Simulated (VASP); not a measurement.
A run of VASP 6.6.1:

INCAR

```
SYSTEM = Sb7Mo3
PREC = Accurate
ENCUT = 300
EDIFF = 1E-6
ISMEAR = 1
SIGMA = 0.1
LREAL = .FALSE.
LASPH = .TRUE.
NELM = 80
ALGO = Normal
ISIF = 3
LWAVE = .FALSE.
LCHARG = .FALSE.
GGA = PE
IBRION = 2
NSW = 90
EDIFFG = -0.01
```

Contents of KPOINTS:

```
regular mesh
0
G
  3 3 3
  0 0 0
```

The input POSCAR:

```
Sb7Mo3
1.0
   -4.8104079040      4.8104079040      4.8104079040
    4.8104079040     -4.8104079040      4.8104079040
    4.8104079040      4.8104079040     -4.8104079040
Sb Mo
14 6
Direct
    0.7500000000      0.2500000000      0.5000000000
    0.5000000000      0.2500000000      0.7500000000
    0.5000000000      0.7500000000      0.2500000000
    0.2500000000      0.5000000000      0.7500000000
    0.7500000000      0.5000000000      0.2500000000
    0.2500000000      0.7500000000      0.5000000000
    0.3210278400      0.3210278400      0.3210278400
    0.0000000000      0.0000000000      0.3210278400
    0.3210278400      0.0000000000      0.0000000000
    0.0000000000      0.3210278400      0.0000000000
    0.6789721600      0.0000000000      0.0000000000
    0.0000000000      0.6789721600      0.0000000000
    0.0000000000      0.0000000000      0.6789721600
    0.6789721600      0.6789721600      0.6789721600
    0.3415129500      0.3415129500      0.0000000000
    0.0000000000      0.3415129500      0.3415129500
    0.0000000000      0.6584870500      0.6584870500
    0.6584870500      0.0000000000      0.6584870500
    0.3415129500      0.0000000000      0.3415129500
    0.6584870500      0.6584870500      0.0000000000
```

Potentials or basis: VASP PAW PBE potentials, release 64 (Sb, Mo).

Run with:

```console
$ cat potpaw_PBE.64/Sb/POTCAR potpaw_PBE.64/Mo/POTCAR > POTCAR
$ mpirun -np 8 vasp_std > vasp.out
```

Hardware: 8 MPI ranks on Intel(R) Xeon(R) Platinum 8559C (Emerald Rapids) (shared host).

**Question.** Estimate the wall time of this run.

**Answer.** Run time: 39 s on 8 MPI ranks on Intel(R) Xeon(R) Platinum 8559C (Emerald Rapids) (shared host), peak memory 0.15 GiB a rank. Counts: scf iterations 48, k points 4, ion steps 8.
